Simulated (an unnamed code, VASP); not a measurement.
# Ca12As4Cl11 (V_Cl hop (4.1 A)) in two plane-wave programs

Wanted: the spread between two codes on one cell, functional and k mesh. The cell is taken from a series of runs on this material, whose earlier steps may have relaxed, scaled, displaced or heated it; both programs get it as it stands.

Program: the unnamed code. Level of theory: plane waves, with VASP 6.6.1 beside it; HSE06. Results are calculated unless marked as measured.

In doubt: a hybrid run on one k-point, which bears on gaps, levels and energies.

### Step 1. The starting structure

The cell holds 27 atoms: 12 Ca, 4 As and 11 Cl. Its edges and angles: a = 9.849 Å, b = 9.849 Å, c = 9.849 Å, α = 109.5°, β = 109.5°, γ = 109.5°. It derives from Ca3AsCl3 (Ca3AsCl3 (Pm-3m)). Nearest the centre at fractional (0.125, 0.000, 0.375): Cl25 at 1.97 Å, Ca5 at 2.13 Å, As15 at 3.45 Å, As13 at 3.45 Å, Cl17 at 3.46 Å, Cl19 at 3.47 Å, Ca3 at 3.48 Å, Ca1 at 3.48 Å. The cell carries charge +1.

### Step 2. The unnamed code: single point, HSE06

The unnamed code runs on its default PAW (the set named soft_2) files.

With cell and atoms fixed, the geometry can't cause a difference; cores, projectors, grids and the points listed under the comparison can.

input.yaml

```yaml
crystal:
  lattice:
    - [-5.68618916, 5.68618916, 5.68618916]
    - [5.68618916, -5.68618916, 5.68618916]
    - [5.68618916, 5.68618916, -5.68618916]
  atoms:
    - { symbol: Ca, position: [-0.00127155, 0.24915145, 0.25034763] }
    - { symbol: Ca, position: [-0.00128906, 0.74936615, 0.75015124] }
    - { symbol: Ca, position: [0.49857941, 0.24908239, 0.7502025] }
    - { symbol: Ca, position: [0.49887875, 0.74940417, 0.25020645] }
    - { symbol: Ca, position: [0.26401915, 0.01442733, 0.25005221] }
    - { symbol: Ca, position: [0.24604412, 0.49657153, 0.75014083] }
    - { symbol: Ca, position: [0.75127466, 0.00188825, 0.75023004] }
    - { symbol: Ca, position: [0.73348657, 0.48398152, 0.25014494] }
    - { symbol: Ca, position: [0.24614964, 0.24935873, -0.00225461] }
    - { symbol: Ca, position: [0.26389429, 0.74910608, 0.5152529] }
    - { symbol: Ca, position: [0.75133415, 0.24953751, 0.50312032] }
    - { symbol: Ca, position: [0.73335997, 0.74924463, -0.01510928] }
    - { symbol: As, position: [-0.00128419, -0.00250833, 0.00200326] }
    - { symbol: As, position: [-0.00129801, 0.50103957, 0.49845211] }
    - { symbol: As, position: [0.49516222, -0.00249894, 0.49842784] }
    - { symbol: As, position: [0.50223354, 0.50097603, 0.00194596] }
    - { symbol: Cl, position: [0.24672241, -0.00227158, 0.74656732] }
    - { symbol: Cl, position: [0.2463218, 0.5007678, 0.24942057] }
    - { symbol: Cl, position: [0.75054733, -0.00235859, 0.2505668] }
    - { symbol: Cl, position: [0.75130259, 0.50083485, 0.75443062] }
    - { symbol: Cl, position: [0.24670561, 0.74885633, 0.00175921] }
    - { symbol: Cl, position: [0.75061859, 0.25265355, 0.00177203] }
    - { symbol: Cl, position: [0.75126501, 0.75014491, 0.49862232] }
    - { symbol: Cl, position: [-0.001341, 0.24930785, 0.75032466] }
    - { symbol: Cl, position: [0.24615158, 1.24515599, 0.49858647] }
    - { symbol: Cl, position: [0.49878485, 0.25004257, 0.25097172] }
    - { symbol: Cl, position: [0.49854159, 0.74888027, 0.74985977] }
total_charge: 1
basis:
  ecutwfc: 420
  xc_grid: 2
hamiltonian:
  xc: hse06
kpoints:
  mp_grid: { grid: [1, 1, 1], shift: [0.25, 0.25, 0.25] }
scf:
  occupations: { method: fixed }
  max_iter: 80
output:
  forces: true
  eigenvalues: true
checkpoint:
  write: "../qp1.end.hse06.run"
  compress: false
  write_wavefunctions: false
  write_every: 100000
```

Started as:

```console
dft run input.yaml --threads 4 --pin off --max-ram 7536MiB --backend cpu --events-out ev --progress --plain --runs-dir out
```

Numbers of over 12 decimals in the logs are rounded to 6 here.

The program printed:

```text
Warning: kpoints.mp_grid.shift: disabling space-group detection — at a shift other than 0 and half a step a hybrid functional's run that is held to the crystal's symmetry can end above its lowest state, and by default nothing tells of it, so the full k-mesh is solved, and no spatial operation symmetrises the density, except that the density of a phonon batch's undisplaced supercell is averaged over the supercell's ow [...]
exact exchange: scf.exx.singularity resolves to wigner_seitz, which cuts the screened interaction at the faces of the exchange supercell's Wigner-Seitz cell, so that each pair interacts once, at the shortest of its separations (the periodic images that this leaves out come, for a point-like exchange hole, to about 0.013 eV on a filled level). The cut falls within the interaction's reach, and what an exchange supercel [...]
Engine: dft, aarch64-unknown-linux-gnu
Pseudopotentials: kind: paw
Pseudopotential: Ca, paw, valence charge 10, recommended cutoff 420 eV (normal), Ca.paw
Pseudopotential: As, paw, valence charge 15, recommended cutoff 420 eV (normal), As.paw
Pseudopotential: Cl, paw, valence charge 7, recommended cutoff 420 eV (normal), Cl.paw
Functional definition: HSE06
  parameter a = 0.25
  parameter omega = 0.11/bohr
  exchange = pbe_x - a*pbe_x_sr(omega) + a*exact_x_sr(omega)
  correlation = pbe_c
davidson cushion auto → on  (no smearing: the cushion is to keep the highest requested band from converging to the state above it; pin scf.eigensolver.cushion to override)
Crystal: 27 atoms, lattice volume = 735.400 Å³
Basis set: ecut = 420 eV, 14363 PW (Γ), exchange–correlation on 144×144×144 points (8 copies of the dense FFT grid, shifted against one another)
Bands: 155, of which v1, the nominal top of the filled ones, is band 128 counted from 1 (127 counted from 0)
Symmetry: 1 space group operations
k-points: 1
Non-local potential: Ca, projectors of the file, l = 0: 3, l = 1: 2, l = 2: 2
Non-local potential: As, projectors of the file, l = 0: 2, l = 1: 2, l = 2: 3, l = 3: 1
Non-local potential: Cl, projectors of the file, l = 0: 2, l = 1: 2, l = 2: 2
PAW form: soft (Blöchl's): semilocal exchange-correlation on the pseudo side does not see the compensation charge
PAW frozen core: Ca, regenerated for the run's functional, and the local potential with it (the file was generated under x = pbe(κ = 0.804, μ = 0.219515), c = pbe(β = 0.066725))
PAW frozen core: As, regenerated for the run's functional, and the local potential with it (the file was generated under x = pbe(κ = 0.804, μ = 0.219515), c = pbe(β = 0.066725))
PAW frozen core: Cl, regenerated for the run's functional, and the local potential with it (the file was generated under x = pbe(κ = 0.804, μ = 0.219515), c = pbe(β = 0.066725))
PAW one-centre angular grid: Ca, 110 points (default); XC on 64 Gauss nodes
PAW one-centre angular grid: As, 590 points (default); XC on 64 Gauss nodes
PAW one-centre angular grid: Cl, 110 points (default); XC on 64 Gauss nodes
Initial density: superposition of atomic densities (neutral atoms scaled as one to the charged cell's electrons: chi_scale 0, normalization atom), corrected by the library's trained network
Initial wavefunctions: pseudopotential atomic-orbital guess
Functional: x = pbe(κ = 0.804, μ = 0.219515), c = pbe(β = 0.066725), warm-up for x = pbe(κ = 0.804, μ = 0.219515) + 0.25 (exact − pbe) at short range (hse, ω = 0.207870 Å⁻¹), c = pbe(β = 0.066725); HSE06 as pw.x's `hse` composes it (authors' and Libxc's form: `xc: wpbeh`)
SCF iter   1: F=—  HF=-53160.940646 eV  |F-HF|=—  |Δ(HF+E_count)|=         —  Δρ=5.48e-3  dr2=4.41e-1  ethr=1.77e-3  ⟨swp⟩=16.0  Hψ=897  notcnv=0
[...]
hybrid outer 2: dexx = +8.658e-6 eV, tail = 3.58e-8 eV, Δε = 2.51e-3 eV (about 5.11e-5 eV left of the loop's levels), ΔF = 1.99e-3 eV/Å (tail 2.75e-4)
The result ahead of the solve for the band table, with the exchange loop's own table, told since no file at a place of the run's own has it by now; the run can take it back:
hybrid SCF converged: 2 outer / 14 inner (+5 warm-up), last move |dexx| = 8.66e-6 eV, tail = 3.58e-8 eV
Stability not checked: this state was not tested for a lower state beside it, because the functional holds exact exchange (a hybrid, or Hartree-Fock), whose exchange loop this test does not read (fock_operator; see scf.lower_state_search)
Free energy (F): -53184.617952 eV
Frozen-core exchange: fock
Harris-Foulkes:  -53184.617952 eV  (|F-HF|=1.90e-9)
Internal energy: -53184.617952 eV  (E = F + TS)
E sigma→0 (E₀):  -53184.617952 eV
Fermi energy:    4.378417 eV
--- Per-component energies (eV) ---
  E_band       = -3635.560195
  E_kinetic    = 5528.191945
  E_local      = -22708.457104  (includes V_loc(G=0)·N_el)
  E_nonlocal   = -1617.029739
  E_hartree    = 9611.175695
  E_xc         = -2524.843258
  E_vxc        = -2962.383198  (∫ρ·V_xc dr)
  E_exx        = -757.179570  (= α·E_x^exact, valence–valence)
  E_paw        = -24781.706584  (= ΣΔE_a)
  E_vpaw       = 416.123749  (= ΣTr[D̂ρ^β])
  E_aug_tail   = 0.000941  (compensation charges beyond the density's cutoff)
  E_ewald      = -15928.679949
  E_core_change = -6.090329  (= ΣΔE_core)
  E_smearing   = -0.000000  (= −TS)
  E_closure    = 0.000000  (closes the sum)
  E_deformation_potential = 12.198805  (in the stress; not in F)
  Σ components = -53184.617952   (vs F -53184.617952, Δ=0.00e0)
--- Forces (eV/Å), atoms counted from 1 ---
  atom   1  Ca     0.00003648    -0.00440568     0.00063258
  atom   2  Ca    -0.00133777     0.00288466    -0.00046044
  atom   3  Ca     0.00146027    -0.00065180     0.00296476
  atom   4  Ca    -0.00005369    -0.00033480    -0.00465583
  atom   5  Ca     0.00351147     0.00034620    -0.05551391
  atom   6  Ca     0.00158486     0.00131275    -0.00708865
  atom   7  Ca    -0.00119362     0.00199771     0.00568770
  atom   8  Ca    -0.00032391     0.00093591     0.05351493
  atom   9  Ca    -0.00151894    -0.00810599    -0.00069991
  atom  10  Ca     0.00285056    -0.05307524     0.00012797
  atom  11  Ca    -0.00602183     0.00613790     0.00047925
  atom  12  Ca    -0.00104009     0.05503384     0.00068345
  atom  13  As    -0.00078236     0.02233732    -0.02533839
  atom  14  As    -0.00054050    -0.02498416     0.02390367
  atom  15  As    -0.00236742    -0.02414068    -0.02534702
  atom  16  As     0.00182722     0.02318984     0.02542415
  atom  17  Cl     0.00306333    -0.00832231    -0.00338410
  atom  18  Cl    -0.00119262    -0.00774106     0.00241760
  atom  19  Cl     0.00439174     0.00931733     0.00258845
  atom  20  Cl     0.00074194     0.00557553     0.00022062
  atom  21  Cl    -0.00406095     0.00064806    -0.00860886
  atom  22  Cl    -0.00116369     0.00008036     0.00901497
  atom  23  Cl     0.00390408    -0.00248445     0.00678711
  atom  24  Cl    -0.00056123     0.00042584     0.00154392
[...]
max |Σ_I F_I| component: 1.89e-5 eV/Å
--- Band table (eV) ---
  k-point 0: bands = [... 124 lower, 4.3441, 4.3500, 4.3529, 4.3784, 7.8665, 8.8226, 8.8236, 9.0460, ... 8 higher]
hybrid SCF converged: 2 outer / 14 inner (+5 warm-up), last move |dexx| = 8.66e-6 eV, tail = 3.58e-8 eV
Stability not checked: this state was not tested for a lower state beside it, because the functional holds exact exchange (a hybrid, or Hartree-Fock), whose exchange loop this test does not read (fock_operator; see scf.lower_state_search)
Free energy (F): -53184.617952 eV
Frozen-core exchange: fock
Harris-Foulkes:  -53184.617952 eV  (|F-HF|=1.90e-9)
Internal energy: -53184.617952 eV  (E = F + TS)
E sigma→0 (E₀):  -53184.617952 eV
Fermi energy:    4.378390 eV
--- Per-component energies (eV) ---
  E_band       = -3635.560195
  E_kinetic    = 5528.191945
  E_local      = -22708.457104  (includes V_loc(G=0)·N_el)
  E_nonlocal   = -1617.029739
  E_hartree    = 9611.175695
  E_xc         = -2524.843258
  E_vxc        = -2962.383198  (∫ρ·V_xc dr)
  E_exx        = -757.179570  (= α·E_x^exact, valence–valence)
  E_paw        = -24781.706584  (= ΣΔE_a)
  E_vpaw       = 416.123749  (= ΣTr[D̂ρ^β])
  E_aug_tail   = 0.000941  (compensation charges beyond the density's cutoff)
  E_ewald      = -15928.679949
  E_core_change = -6.090329  (= ΣΔE_core)
  E_smearing   = -0.000000  (= −TS)
  E_closure    = 0.000000  (closes the sum)
  E_deformation_potential = 12.198805  (in the stress; not in F)
  Σ components = -53184.617952   (vs F -53184.617952, Δ=0.00e0)
--- Forces (eV/Å), atoms counted from 1 ---
[...]
atom  20  Cl     0.00074194     0.00557553     0.00022062
  atom  21  Cl    -0.00406095     0.00064806    -0.00860886
  atom  22  Cl    -0.00116369     0.00008036     0.00901497
  atom  23  Cl     0.00390408    -0.00248445     0.00678711
  atom  24  Cl    -0.00056123     0.00042584     0.00154392
  atom  25  Cl     0.00029805     0.00300813    -0.00675377
  atom  26  Cl    -0.00084467    -0.00033530    -0.00095123
  atom  27  Cl    -0.00068319     0.00136901     0.00281736
  max |Σ_I F_I| component: 1.89e-5 eV/Å
--- Band table (eV) ---
  k-point 0: bands = [... 124 lower, 4.3440, 4.3500, 4.3528, 4.3784, 7.8665, 8.8226, 8.8236, 9.0460, ... 23 higher]
```

It took 1.7 min on 4 threads of Arm Neoverse V2, shared host.

(Part 1 of 2 ends here.)

[Lines on the potential files, build, host, timing and source positions are cut from VASP's logs without a mark.]

[Logs are printed without paths, hosts, clocks, repeated set-up lines and the standing remarks that a program may print on its own settings, such as how far it seeks lower states.]

[Hosts, paths, dates, database ids (printed as entryN), source tags and the programs' standing remarks are cut or masked in the printed files.]

[VASP runs that did not converge can be left out without a line of their own.]
